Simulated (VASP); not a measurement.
SiTe2:

```
CELL_PARAMETERS angstrom
3.80047 0.00000 0.00000
-1.90024 3.29130 0.00000
0.00000 0.00000 7.07909
ATOMIC_POSITIONS crystal
Te 0.66667 0.33333 0.22659
Te 0.33333 0.66667 0.77341
Si 0.00000 0.00000 0.00000
```

The cell comes from a database or a generator and needn't be the stable form of this composition.

Base run:

| Quantity | Value |
| --- | --- |
| Program | VASP 6.6.1 |
| Functional | PBE |
| Potentials or basis | VASP PAW PBE potentials, release 64 (Te, Si) |
| Cutoff | 750 eV |
| k mesh | 10 × 10 × 5 |
| Occupations | gaussian, width 0.02 eV |
| Spin | spin-orbit coupling, no magnetisation |

Its results: pressure 1.0 GPa; largest force 0.262 eV/Å.

**Question.** The run is repeated on the same cell with these changes: functional from PBE to PBEsol. What comes out?

**Answer.** Pressure -1.1 GPa; largest force 0.135 eV/Å.

PBEsol binds more tightly than PBE, so the same cell stands under less pressure.

Caveats: this functional lacks dispersion, which binds the layers, so the pressure and a relaxed spacing across them are unreliable; the PAW data sets were made with another functional, which shifts forces and pressure a little (some runs).

Wall times with 3 atoms in the input: PBE single point with spin-orbit coupling, 10 min on one MPI rank of Intel Xeon Platinum 8375C (Ice Lake); PBEsol single point with spin-orbit coupling, 11 min on one MPI rank of Intel Xeon Platinum 8259CL (Skylake/Cascade Lake). Each time covers all that its run computed. The hosts were shared with other jobs, which can slow a run.
